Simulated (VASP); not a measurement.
# Mg2TeS (R3m) in VASP: notebook, part 2 of 2

VASP 6.6.1. Earlier steps stand in the parts before.

**3. Single point, r2SCAN**

This run uses another cell than the first one, of 28.04 Å³/atom.

POSCAR

```
Mg2TeS
1.0
    2.1443689471      1.2380519495      7.0402145097
   -2.1443689471      1.2380519495      7.0402145097
    0.0000000000     -2.4761038989      7.0402145097
Mg Te S
2 1 1
Direct
    0.9908967034      0.9908967034      0.9908967034
    0.5100748825      0.5100748825      0.5100748825
    0.1230750672      0.1230750672      0.1230750672
    0.6259504796      0.6259504796      0.6259504796
```

INCAR.step1

```
SYSTEM = Mg2TeS
ALGO     = Normal         ! electronic algorithm
EDIFF    = 1E-5           ! SCF threshold, eV
ENCUT    = 660            ! plane-wave cutoff, eV
GGA      = PE             ! functional
GGA_COMPAT= .FALSE.      
ISMEAR   = -1             ! smearing method
LASPH    = .TRUE.         ! aspherical terms in the spheres
LCHARG   = .FALSE.        ! write CHGCAR
LREAL    = .FALSE.        ! projectors in reciprocal space
LWAVE    = .TRUE.         ! write WAVECAR
NBANDS   = 16             ! bands
NELM     = 120            ! most SCF steps
PREC     = Accurate       ! precision mode
SIGMA    = 0.1            ! smearing width, eV
```

INCAR.step2

```
SYSTEM = Mg2TeS
ALGO     = Normal         ! electronic algorithm
EDIFF    = 1E-6           ! SCF threshold, eV
ENCUT    = 660            ! plane-wave cutoff, eV
GGA_COMPAT= .FALSE.      
ISIF     = 2              ! what is computed and relaxed
ISMEAR   = -1             ! smearing method
ISTART   = 1            
LASPH    = .TRUE.         ! aspherical terms in the spheres
LCHARG   = .FALSE.        ! write CHGCAR
LMIXTAU  = .TRUE.       
LREAL    = .FALSE.        ! projectors in reciprocal space
LWAVE    = .FALSE.        ! write WAVECAR
METAGGA  = R2SCAN         ! meta-GGA
NBANDS   = 16             ! bands
NELM     = 120            ! most SCF steps
PREC     = Accurate       ! precision mode
SIGMA    = 0.1            ! smearing width, eV
```

KPOINTS

```
k-points
0
G
  4 4 4
  0 0 0
```

Potentials or basis: VASP PAW PBE potentials, release 64 (Mg, Te, S).

On the command line:

```sh
> cat potpaw_PBE.64/Mg/POTCAR potpaw_PBE.64/Te/POTCAR potpaw_PBE.64/S/POTCAR > POTCAR
> cp INCAR.step1 INCAR
> mpirun -np 1 vasp_std > vasp.out
> cp INCAR.step2 INCAR
> mpirun -np 1 vasp_std > vasp.out
```

OUTCAR:

```text
SYSTEM = Mg2TeS
   EDIFF = 1E-6
   ENCUT = 660
   ISIF = 2
   ISMEAR = -1
   ISTART = 1
   LASPH = .TRUE.
   LREAL = .FALSE.
   METAGGA = R2SCAN
   NELM = 120
   PREC = Accurate

 ion  position               nearest neighbor table
   1  0.991  0.991  0.991-   4 2.56   4 2.56   4 2.56   3 2.79
   2  0.510  0.510  0.510-   4 2.45   3 2.72   3 2.72   3 2.72
   3  0.123  0.123  0.123-   2 2.72   2 2.72   2 2.72   1 2.79
   4  0.626  0.626  0.626-   2 2.45   1 2.56   1 2.56   1 2.56

  LATTYP: Found a trigonal (rhomboedric) cell.
 ALAT       =     7.4629559260
 COS(alpha) =     0.8348771176

  Lattice vectors:

 A1 = (   2.1443689471,   1.2380519495,   7.0402145097)
 A2 = (  -2.1443689471,   1.2380519495,   7.0402145097)
 A3 = (   0.0000000000,  -2.4761038989,   7.0402145097)

Analysis of symmetry for initial positions (statically):
=====================================================================
 Subroutine PRICEL returns:
 Original cell was already a primitive cell.

 Routine SETGRP: Setting up the symmetry group for a
 trigonal (rhombohedral) supercell.

 Subroutine GETGRP returns: Found  6 space group operations
 (whereof  6 operations were pure point group operations)
 out of a pool of 12 trial point group operations.

The static configuration has the point symmetry C_3v.

Analysis of symmetry for dynamics (positions and initial velocities):
=====================================================================
 Subroutine PRICEL returns:
 Original cell was already a primitive cell.

 Routine SETGRP: Setting up the symmetry group for a
 trigonal (rhombohedral) supercell.

 Subroutine GETGRP returns: Found  6 space group operations
 (whereof  6 operations were pure point group operations)
 out of a pool of 12 trial point group operations.

The dynamic configuration has the point symmetry C_3v.

 Subroutine INISYM returns: Found  6 space group operations
 (whereof  6 operations are pure point group operations),
 and found     1 'primitive' translations

----------------------------------------------------------------------------------------

                                     Primitive cell

  volume of cell :     112.1439

  direct lattice vectors                    reciprocal lattice vectors
     2.144368947  1.238051949  7.040214510     0.233168831  0.134620091  0.047347042
    -2.144368947  1.238051949  7.040214510    -0.233168831  0.134620091  0.047347042
     0.000000000 -2.476103899  7.040214510     0.000000000 -0.269240183  0.047347042

  length of vectors
     7.462955926  7.462955926  7.462955906     0.273371570  0.273371570  0.273371576

  position of ions in fractional coordinates (direct lattice)
     0.990896703  0.990896703  0.990896703
     0.510074882  0.510074882  0.510074882
     0.123075067  0.123075067  0.123075067
     0.625950480  0.625950480  0.625950480

  ion indices of the primitive-cell ions
   primitive index   ion index
                 1           1
                 2           2
                 3           3
[... 25 lines left out ...]

 Found     13 irreducible k-points:

 Following reciprocal coordinates:
            Coordinates               Weight
  0.000000  0.000000  0.000000      1.000000
  0.250000 -0.000000 -0.000000      6.000000
  0.500000 -0.000000 -0.000000      3.000000
  0.250000  0.250000 -0.000000      6.000000
  0.500000  0.250000 -0.000000     12.000000
 -0.250000  0.250000  0.000000      6.000000
  0.500000  0.500000 -0.000000      3.000000
  0.250000  0.250000  0.250000      2.000000
  0.500000  0.250000  0.250000      6.000000
 -0.250000  0.250000  0.250000      6.000000
  0.500000  0.500000  0.250000      6.000000
 -0.250000  0.500000  0.250000      6.000000
  0.500000  0.500000  0.500000      1.000000
   k-points           NKPTS =     13   k-points in BZ     NKDIM =     13   number of bands    NBANDS=     16
   number of dos      NEDOS =    301   number of ions     NIONS =      4
   total plane-waves  NPLWV = 262144
   dimension x,y,z NGX =    64 NGY =   64 NGZ =   64
   dimension x,y,z NGXF=   128 NGYF=  128 NGZF=  128
   ions per type =               2   1   1
   NGX,Y,Z   is equivalent  to a cutoff of  14.26, 14.26, 14.26 a.u.
   NGXF,Y,Z  is equivalent  to a cutoff of  28.51, 28.51, 28.51 a.u.
 SYSTEM =  Mg2TeS
   PREC   = accura    normal or accurate (medium, high low for compatibility)
   ISTART =      1    job   : 0-new  1-cont  2-samecut
   ICHARG =      0    charge: 1-file 2-atom 10-const
   ISPIN  =      1    spin polarized calculation?
   LNONCOLLINEAR =      F non collinear calculations
   LSORBIT =      F    spin-orbit coupling
   LASPH  =      T    aspherical Exc in radial PAW
   ENCUT  =  660.0 eV  48.51 Ry    6.96 a.u.  15.63 15.63 15.63*2*pi/ulx,y,z
   NELM   =    120;   NELMIN=  2; NELMDL=  0     # of ELM steps
   EDIFF  = 0.1E-05   stopping-criterion for ELM
   LREAL  =      F    real-space projection
   EDIFFG = 0.1E-04   stopping-criterion for IOM
   NSW    =      0    number of steps for IOM
   IBRION =     -1    ionic relax: 0-MD 1-quasi-New 2-CG
   NFREE  =      0    steps in history (QN), initial steepest desc. (CG)
   ISIF   =      2    stress and relaxation
   ISYM   =      2    0-nonsym 1-usesym 2-fastsym
   POTIM  = 0.5000    time-step for ionic-motion
   TEBEG  =    0.0;   TEEND  =   0.0 temperature during run
   PSTRESS=    0.0 pullay stress
   NELECT =      16.0000    total number of electrons
   NUPDOWN=      -1.0000    fix difference up-down
   EMIN   =  10.00;   EMAX   =-10.00  energy-range for DOS
   EFERMI =   0.00;   METHOD = LEGACY
   ISMEAR =    -1;   SIGMA  =   0.10  broadening in eV -4-tet -1-fermi 0-gaus
   EFERMI_NEDOS =   21; number of points for ismear=-14 and -15
   IALGO  =     38    algorithm
   IMIX   =      4    mixing-type and parameters
     AMIX     =   0.40;   BMIX     =  1.00
     AMIX_MAG =   1.60;   BMIX_MAG =  1.00
  volume/ion in A,a.u.               =      28.04       189.20
  Fermi-wavevector in a.u.,A,eV,Ry     =   0.855440  1.616548  9.956443  0.731778
  Thomas-Fermi vector in A             =   1.972190
   LORBIT       =      0    0 simple, 1 ext, 2 COOP (PROOUT), +10 PAW based schemes
   METAGGA = R2SCAN    functional components
   LHFCALC =     F    Hartree Fock is set to
   AEXX    =    0.0000 exact exchange contribution
   IVDW    =     0    specifies the selected vdW correction
   LEPSILON=     F    determine dielectric tensor
   LRPA    =     F    only Hartree local field effects (RPA)
 non-spin polarized calculation
  energy-cutoff  :      660.00
  volume of cell :      112.14
 maximum number of plane-waves:      4337
 NGX is ok and might be reduce to    64
   NGX = 31   NGY = 31   NGZ = 31

 number of electron      16.0000000 magnetization

 Free energy of the ion-electron system (eV)
  ---------------------------------------------------
  ext. energy  EPLUGINS =         0.00000000
  ---------------------------------------------------
  free energy    TOTEN  =       -46.81982960 eV

  energy without entropy =      -46.81982370  energy(sigma->0) =      -46.81982665

 E-fermi :   3.3277     XC(G=0):  -8.4621

 val. band max:        2.1922842498   @ k =   0.0000   0.0000   0.0000
 cond. band min:       4.2705779079   @ k =   0.0000   0.0000   0.0000
 fundamental gap:      2.0782936582
 Fermi energy:         3.3277454402

 k-point     1 :       0.0000    0.0000    0.0000
  band No.  band energies     occupation
      1     -10.5619      2.00000
      2      -8.4501      2.00000
      3      -1.9513      2.00000
      4       0.1920      2.00000
      5       0.1920      2.00000
      6       1.1991      2.00000
[... 224 lines left out ...]
      3      -0.8448      2.00000
      4      -0.5084      2.00000
      5       0.2014      2.00000
      6       0.2014      2.00000
[... 8 lines left out ...]
     15       8.9151      0.00000
     16       9.7404      0.00000

------------------------ aborting loop because EDIFF is reached ----------------------------------------

  FORCE on cell =-STRESS in cart. coord.  units (eV):
  Direction    XX          YY          ZZ          XY          YZ          ZX
  --------------------------------------------------------------------------------------
  -------------------------------------------------------------------------------------
  Total       -0.2440236     -0.2440236     -0.2423714      0.0000000     -0.0000000      0.0000000
  in kB       -3.4863170     -3.4863167     -3.4627128      0.0000000     -0.0000000      0.0000000
  external PRESSURE =      -3.4784488 kB  Pullay stress =       0.0000000 kB

 VOLUME and BASIS-vectors are now :
 -----------------------------------------------------------------------------
  energy-cutoff  :      660.00
  volume of cell :      112.14
      direct lattice vectors                 reciprocal lattice vectors
     2.144368947  1.238051949  7.040214510     0.233168831  0.134620091  0.047347042
    -2.144368947  1.238051949  7.040214510    -0.233168831  0.134620091  0.047347042
     0.000000000 -2.476103899  7.040214510     0.000000000 -0.269240183  0.047347042

 POSITION                                       TOTAL-FORCE (eV/Angst)
 -----------------------------------------------------------------------------------
      0.00000      0.00000     20.92838         0.000000     -0.000000     -0.013808
      0.00000      0.00000     10.77311         0.000000      0.000000      0.005568
      0.00000      0.00000      2.59942         0.000000     -0.000000     -0.014106
      0.00000      0.00000     13.22048         0.000000      0.000000      0.022346
 -----------------------------------------------------------------------------------
    total drift:                                0.000000     -0.000001      0.003365

  FREE ENERGIE OF THE ION-ELECTRON SYSTEM (eV)
  ---------------------------------------------------
  free  energy   TOTEN  =       -46.8198295961 eV

  energy  without entropy=      -46.8198236959  energy(sigma->0) =      -46.81982665
```

It took 4.6 min on 1 thread of Intel Xeon 8481C, shared host; peak memory 0.65 GiB.

What came out:

```
Free energy            : -46.8198 eV
Pressure               : -0.3 GPa
Largest force          : 0.022 eV/Å
Band gap on the k mesh : 2.08 eV
```

Forces on the atoms (eV/Å):
```
Mg   0.000  0.000 -0.014
Mg   0.000  0.000  0.006
Te   0.000  0.000 -0.014
S    0.000  0.000  0.022
```

Caveat: the k points lie up to 0.43 Å⁻¹ apart; the PAW data sets were made with another functional, which shifts forces and pressure a little; spin-orbit coupling is left out, which moves the levels of the heavy elements.
